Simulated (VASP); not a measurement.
# Nb4Zn12H (P4/mmm) in VASP: single point with PBE

Aim: the single point of Nb4Zn12H with PBE.

All numbers are computed with VASP 6.6.1; they aren't measurements. Logs are shortened: lines on timing, memory, paths and dates and some standing lists are left out, and cuts for length are marked.

### Step 1. The cell of the first run

It takes space group P4/mmm (No. 123, tetragonal). The conventional cell has a = 7.916 Å, b = 7.916 Å, c = 3.943 Å, α = 90.00°, β = 90.00°, γ = 90.00°. Within 3.6 Å of Nb (site symmetry m2m) lie 12 Zn at 2.77 to 2.83 Å and 2 H at 3.45 Å. Within 2.9 Å of Zn (site symmetry m2m) lie 1 H at 2.03 Å and 8 Zn at 2.76 to 2.87 Å and 4 Nb at 2.81 Å. Within 3.7 Å of Zn (site symmetry m2m) lie 8 Zn at 2.77 to 2.80 Å and 4 Nb at 2.78 Å. Within 2.6 Å of Zn (site symmetry 4/mmm) lie 2 H at 1.97 Å. Within 3.6 Å of Zn (site symmetry mmm) lie 8 Zn at 2.76 to 2.80 Å and 4 Nb at 2.80 Å. Zn (site symmetry 4/mmm) has 4 Nb at 2.77 Å and 8 Zn at 2.79 Å within 3.6 Å. Within 2.6 Å of H (site symmetry 4/mmm) lie 6 Zn at 1.97 to 2.03 Å.

### Step 2. Single point, PBE

INCAR

```
PREC = Accurate ; ENCUT = 520
EDIFF = 1E-7 ; ISMEAR = 0
SIGMA = 0.1 ; LREAL = Auto
LASPH = T ; NELM = 100
ALGO = Normal ; ISIF = 2
LWAVE = F ; LCHARG = F
GGA = PE ; NBANDS = 112
```

KPOINTS

```
Automatic mesh
0
Gamma
  4 4 8
```

POSCAR

```
Nb4Zn12H
1.0
    7.9161736866      0.0000000000      0.0000000000
    0.0000000000      7.9161736866      0.0000000000
    0.0000000000      0.0000000000      3.9432652377
Nb Zn H
4 12 1
Direct
    0.5027395490     -0.0027395490      0.0000000000
    0.5027395490      0.5027395490      0.0000000000
   -0.0027395490     -0.0027395490      0.0000000000
   -0.0027395490      0.5027395490      0.0000000000
   -0.0065779609      0.2500000000      0.5000000000
   -0.0013825854      0.7500000000      0.5000000000
    0.5065779609      0.2500000000      0.5000000000
    0.5013825854      0.7500000000      0.5000000000
    0.2500000000     -0.0065779609      0.5000000000
    0.2500000000      0.5065779609      0.5000000000
    0.7500000000     -0.0013825854      0.5000000000
    0.7500000000      0.5013825854      0.5000000000
    0.2500000000      0.2500000000      0.0000000000
    0.2500000000      0.7500000000      0.0000000000
    0.7500000000      0.2500000000      0.0000000000
    0.7500000000      0.7500000000      0.0000000000
    0.2500000000      0.2500000000      0.5000000000
```

Potentials or basis: VASP PAW PBE potentials, release 64 (Nb_sv, Zn, H).

Started as:

```sh
$ cat potpaw_PBE.64/Nb_sv/POTCAR potpaw_PBE.64/Zn/POTCAR potpaw_PBE.64/H/POTCAR > POTCAR
$ mpirun -np 1 vasp_std > vasp.out
```

OUTCAR:

```text
PREC = Accurate
   ENCUT = 520
   EDIFF = 1E-7
   ISMEAR = 0
   LREAL = Auto
   LASPH = T
   NELM = 100
   ISIF = 2
   GGA = PE

 ion  position               nearest neighbor table
   1  0.503  0.997  0.000-  16 2.77  11 2.78   8 2.78   8 2.78  11 2.78  15 2.80  14 2.80   7 2.81
                             7 2.81   9 2.81   9 2.81  13 2.83
   2  0.503  0.503  0.000-  16 2.77  12 2.78   8 2.78   8 2.78  12 2.78  15 2.80  14 2.80   7 2.81
                             7 2.81  10 2.81  10 2.81  13 2.83
   3  0.997  0.997  0.000-  16 2.77  11 2.78   6 2.78   6 2.78  11 2.78  15 2.80  14 2.80   5 2.81
                             5 2.81   9 2.81   9 2.81  13 2.83
   4  0.997  0.503  0.000-  16 2.77  12 2.78   6 2.78   6 2.78  12 2.78  15 2.80  14 2.80   5 2.81
                             5 2.81  10 2.81  10 2.81  13 2.83
   5  0.993  0.250  0.500-  15 2.76  15 2.76  11 2.77  12 2.77   3 2.81   3 2.81   4 2.81   4 2.81
                            13 2.83  13 2.83   9 2.87  10 2.87
   6  0.999  0.750  0.500-   9 2.77  10 2.77   3 2.78   4 2.78   3 2.78   4 2.78  11 2.78  12 2.78
                            16 2.79  16 2.79  14 2.80  14 2.80
   7  0.507  0.250  0.500-  15 2.76  15 2.76  11 2.77  12 2.77   1 2.81   1 2.81   2 2.81   2 2.81
                            13 2.83  13 2.83   9 2.87  10 2.87
   8  0.501  0.750  0.500-   9 2.77  10 2.77   1 2.78   2 2.78   1 2.78   2 2.78  11 2.78  12 2.78
                            16 2.79  16 2.79  14 2.80  14 2.80
   9  0.250  0.993  0.500-  14 2.76  14 2.76   6 2.77   8 2.77   1 2.81   1 2.81   3 2.81   3 2.81
                            13 2.83  13 2.83   7 2.87   5 2.87
  10  0.250  0.507  0.500-  14 2.76  14 2.76   6 2.77   8 2.77   2 2.81   2 2.81   4 2.81   4 2.81
                            13 2.83  13 2.83   7 2.87   5 2.87
  11  0.750  0.999  0.500-   5 2.77   7 2.77   1 2.78   3 2.78   1 2.78   3 2.78   6 2.78   8 2.78
                            16 2.79  16 2.79  15 2.80  15 2.80
  12  0.750  0.501  0.500-   5 2.77   7 2.77   2 2.78   4 2.78   2 2.78   4 2.78   6 2.78   8 2.78
                            16 2.79  16 2.79  15 2.80  15 2.80
  13  0.250  0.250  0.000-   1 2.83   2 2.83   3 2.83   4 2.83   5 2.83   7 2.83   9 2.83  10 2.83
                             5 2.83   7 2.83   9 2.83  10 2.83
  14  0.250  0.750  0.000-   9 2.76  10 2.76   9 2.76  10 2.76   1 2.80   2 2.80   3 2.80   4 2.80
                             6 2.80   8 2.80   6 2.80   8 2.80
  15  0.750  0.250  0.000-   5 2.76   7 2.76   5 2.76   7 2.76   1 2.80   2 2.80   3 2.80   4 2.80
                            11 2.80  12 2.80  11 2.80  12 2.80
  16  0.750  0.750  0.000-   1 2.77   2 2.77   3 2.77   4 2.77   6 2.79   8 2.79  11 2.79  12 2.79
                             6 2.79   8 2.79  11 2.79  12 2.79
  17  0.250  0.250  0.500-

  LATTYP: Found a simple tetragonal cell.
 ALAT       =     7.9161736866
 C/A-ratio  =     0.4981276806

  Lattice vectors:

 A1 = (   7.9161736866,   0.0000000000,   0.0000000000)
 A2 = (   0.0000000000,   7.9161736866,   0.0000000000)
 A3 = (   0.0000000000,   0.0000000000,   3.9432652377)

Analysis of symmetry for initial positions (statically):
=====================================================================
 Subroutine PRICEL returns:
 Original cell was already a primitive cell.

 Routine SETGRP: Setting up the symmetry group for a
 simple tetragonal supercell.

 Subroutine GETGRP returns: Found 16 space group operations
 (whereof  4 operations were pure point group operations)
 out of a pool of 16 trial point group operations.

The static configuration has the point symmetry C_2v.
 The point group associated with its full space group is D_4h.

Analysis of symmetry for dynamics (positions and initial velocities):
=====================================================================
 Subroutine PRICEL returns:
 Original cell was already a primitive cell.

 Routine SETGRP: Setting up the symmetry group for a
 simple tetragonal supercell.

 Subroutine GETGRP returns: Found 16 space group operations
 (whereof  4 operations were pure point group operations)
 out of a pool of 16 trial point group operations.

The dynamic configuration has the point symmetry C_2v.
 The point group associated with its full space group is D_4h.

 Subroutine INISYM returns: Found 16 space group operations
 (whereof  4 operations are pure point group operations),
 and found     1 'primitive' translations

----------------------------------------------------------------------------------------

                                     Primitive cell

  volume of cell :     247.1079
[... 59 lines left out ...]
     0.031580914  0.000000000  0.000000000     0.250000000  0.000000000  0.000000000
     0.000000000  0.031580914  0.000000000     0.000000000  0.250000000  0.000000000
     0.000000000  0.000000000  0.031699618     0.000000000  0.000000000  0.125000000

  Length of vectors
     0.031580914  0.031580914  0.031699618

  Shift w.r.t. Gamma in fractional coordinates (k-lattice)
     0.000000000  0.000000000  0.000000000

 Subroutine IBZKPT returns following result:
 ===========================================

 Found     30 irreducible k-points:

 Following reciprocal coordinates:
            Coordinates               Weight
  0.000000  0.000000  0.000000      1.000000
  0.250000  0.000000  0.000000      4.000000
  0.500000  0.000000  0.000000      2.000000
  0.250000  0.250000  0.000000      4.000000
  0.500000  0.250000  0.000000      4.000000
  0.500000  0.500000  0.000000      1.000000
[... 16 lines left out ...]
  0.500000  0.250000  0.375000      8.000000
  0.500000  0.500000  0.375000      2.000000
 [... further k-points ...]
   k-points           NKPTS =     30   k-points in BZ     NKDIM =     30   number of bands    NBANDS=    112
   number of dos      NEDOS =    301   number of ions     NIONS =     17
   total plane-waves  NPLWV = 108000
   dimension x,y,z NGX =    60 NGY =   60 NGZ =   30
   dimension x,y,z NGXF=   120 NGYF=  120 NGZF=   60
   ions per type =               4  12   1
   NGX,Y,Z   is equivalent  to a cutoff of  12.60, 12.60, 12.65 a.u.
   NGXF,Y,Z  is equivalent  to a cutoff of  25.20, 25.20, 25.30 a.u.
 SYSTEM =  unknown system
   PREC   = accura    normal or accurate (medium, high low for compatibility)
   ISTART =      0    job   : 0-new  1-cont  2-samecut
   ICHARG =      2    charge: 1-file 2-atom 10-const
   ISPIN  =      1    spin polarized calculation?
   LNONCOLLINEAR =      F non collinear calculations
   LSORBIT =      F    spin-orbit coupling
   LASPH  =      T    aspherical Exc in radial PAW
   ENCUT  =  520.0 eV  38.22 Ry    6.18 a.u.  14.72 14.72  7.33*2*pi/ulx,y,z
   NELM   =    100;   NELMIN=  2; NELMDL= -5     # of ELM steps
   EDIFF  = 0.1E-06   stopping-criterion for ELM
   LREAL  =      T    real-space projection
   EDIFFG = 0.1E-05   stopping-criterion for IOM
   NSW    =      0    number of steps for IOM
   IBRION =     -1    ionic relax: 0-MD 1-quasi-New 2-CG
   NFREE  =      0    steps in history (QN), initial steepest desc. (CG)
   ISIF   =      2    stress and relaxation
   ISYM   =      2    0-nonsym 1-usesym 2-fastsym
   POTIM  = 0.5000    time-step for ionic-motion
   TEBEG  =    0.0;   TEEND  =   0.0 temperature during run
   PSTRESS=    0.0 pullay stress
   NELECT =     197.0000    total number of electrons
   NUPDOWN=      -1.0000    fix difference up-down
   EMIN   =  10.00;   EMAX   =-10.00  energy-range for DOS
   EFERMI =   0.00;   METHOD = LEGACY
   ISMEAR =     0;   SIGMA  =   0.10  broadening in eV -4-tet -1-fermi 0-gaus
   EFERMI_NEDOS =   21; number of points for ismear=-14 and -15
   IALGO  =     38    algorithm
   IMIX   =      4    mixing-type and parameters
     AMIX     =   0.40;   BMIX     =  1.00
     AMIX_MAG =   1.60;   BMIX_MAG =  1.00
  volume/ion in A,a.u.               =      14.54        98.09
  Fermi-wavevector in a.u.,A,eV,Ry     =   1.517987  2.868579 31.351692  2.304284
  Thomas-Fermi vector in A             =   2.627168
   LORBIT       =      0    0 simple, 1 ext, 2 COOP (PROOUT), +10 PAW based schemes
   GGA     = PE    functional components
   LHFCALC =     F    Hartree Fock is set to
   AEXX    =    0.0000 exact exchange contribution
   IVDW    =     0    specifies the selected vdW correction
   LEPSILON=     F    determine dielectric tensor
   LRPA    =     F    only Hartree local field effects (RPA)
 non-spin polarized calculation
 Gauss-broadening in eV      SIGMA  =   0.10
  energy-cutoff  :      520.00
  volume of cell :      247.11
 maximum number of plane-waves:      6696
 NGX is ok and might be reduce to    60
   NGX = 29   NGY = 29   NGZ = 15

 number of electron     197.0000143 magnetization

 Free energy of the ion-electron system (eV)
  ---------------------------------------------------
  ext. energy  EPLUGINS =         0.00000000
  ---------------------------------------------------
  free energy    TOTEN  =       -58.45316596 eV

  energy without entropy =      -58.41263241  energy(sigma->0) =      -58.43289919

 E-fermi :   5.2621     XC(G=0): -12.0484

 val. band max:        5.2457731540   @ k =   0.0000   0.0000   0.1250
 cond. band min:       5.2691053484   @ k =   0.2500   0.2500   0.2500
 fundamental gap:      0.0233321945
 Fermi energy:         5.2621347370

 k-point     1 :       0.0000    0.0000    0.0000
  band No.  band energies     occupation
      1     -49.4017      2.00000
      2     -49.3999      2.00000
      3     -49.3999      2.00000
      4     -49.3983      2.00000
      5     -25.5159      2.00000
      6     -25.5104      2.00000
[... 2701 lines left out ...]
    109       8.3653      0.00000
    110       8.4370      0.00000

 [... further k-points ...]

 [bands above 110 left out]

------------------------ aborting loop because EDIFF is reached ----------------------------------------

  FORCE on cell =-STRESS in cart. coord.  units (eV):
  Direction    XX          YY          ZZ          XY          YZ          ZX
  --------------------------------------------------------------------------------------
  -------------------------------------------------------------------------------------
  Total        0.5312685      0.5312685      0.4267455      0.0000000      0.0000000      0.0000000
  in kB        3.4445938      3.4445938      2.7668964      0.0000000      0.0000000      0.0000000
  external PRESSURE =       3.2186946 kB  Pullay stress =       0.0000000 kB

 VOLUME and BASIS-vectors are now :
 -----------------------------------------------------------------------------
  energy-cutoff  :      520.00
  volume of cell :      247.11
      direct lattice vectors                 reciprocal lattice vectors
     7.916173687  0.000000000  0.000000000     0.126323656  0.000000000  0.000000000
     0.000000000  7.916173687  0.000000000     0.000000000  0.126323656  0.000000000
     0.000000000  0.000000000  3.943265238     0.000000000  0.000000000  0.253596941

 POSITION                                       TOTAL-FORCE (eV/Angst)
 -----------------------------------------------------------------------------------
      3.97977      7.89449      0.00000        -0.003075      0.003075     -0.000000
      3.97977      3.97977      0.00000        -0.003075     -0.003075      0.000000
      7.89449      7.89449      0.00000         0.003075      0.003075      0.000000
      7.89449      3.97977      0.00000         0.003075     -0.003075     -0.000000
      7.86410      1.97904      1.97163         0.009351     -0.000000     -0.000000
      7.90523      5.93713      1.97163         0.003288     -0.000000     -0.000000
[... 9 lines left out ...]
      5.93713      5.93713      0.00000         0.000000      0.000000      0.000000
      1.97904      1.97904      1.97163         0.000000      0.000000      0.000000
 -----------------------------------------------------------------------------------
    total drift:                                0.000000      0.000000     -0.000000

  FREE ENERGIE OF THE ION-ELECTRON SYSTEM (eV)
  ---------------------------------------------------
  free  energy   TOTEN  =       -58.4531659596 eV

  energy  without entropy=      -58.4126324112  energy(sigma->0) =      -58.43289919
```

It took 29 min on 1 thread of Intel Xeon Platinum 8488C (Sapphire Rapids), shared host; peak memory 0.64 GiB.

What came out:

| Property | Result |
| --- | --- |
| Free energy | -58.4532 eV |
| Pressure | 0.3 GPa |
| Largest force | 0.009 eV/Å |
| Band gap on the k mesh | zero (an odd number of electrons rules out a gap without spin polarisation) |

Forces in eV/Å, atoms in the order of the input:
```
Nb  -0.003  0.003  0.000
Nb  -0.003 -0.003  0.000
Nb   0.003  0.003  0.000
Nb   0.003 -0.003  0.000
Zn   0.009  0.000  0.000
Zn   0.003  0.000  0.000
Zn  -0.009  0.000  0.000
Zn  -0.003  0.000  0.000
Zn   0.000  0.009  0.000
Zn   0.000 -0.009  0.000
Zn   0.000  0.003  0.000
Zn   0.000 -0.003  0.000
Zn   0.000  0.000  0.000
Zn   0.000  0.000  0.000
Zn   0.000  0.000  0.000
Zn   0.000  0.000  0.000
H    0.000  0.000  0.000
```

Levels at points of the mesh, in eV from the Fermi level:
```csv
k point,band 96,band 97,band 98,band 99,band 100,band 101,band 102,band 103
"(0.00, 0.00, 0.00)",0.32,0.32,0.37,0.59,1.43,1.44,1.45,1.45
"(0.50, 0.00, 0.00)",-0.50,0.19,0.32,0.38,0.75,1.45,1.45,1.56
"(0.50, 0.50, 0.00)",-0.42,0.43,0.43,0.47,0.47,0.50,1.41,1.51
"(0.00, 0.00, 0.50)",-1.00,-0.38,-0.34,-0.34,-0.32,1.11,1.42,1.66
"(0.50, 0.00, 0.50)",-0.65,-0.64,-0.61,-0.60,0.24,0.30,0.36,1.72
"(0.50, 0.50, 0.50)",-1.09,-0.87,-0.83,-0.82,-0.82,-0.27,1.54,1.54
```

The gap in the log of VASP goes by the Fermi energy; the results here count the filled bands.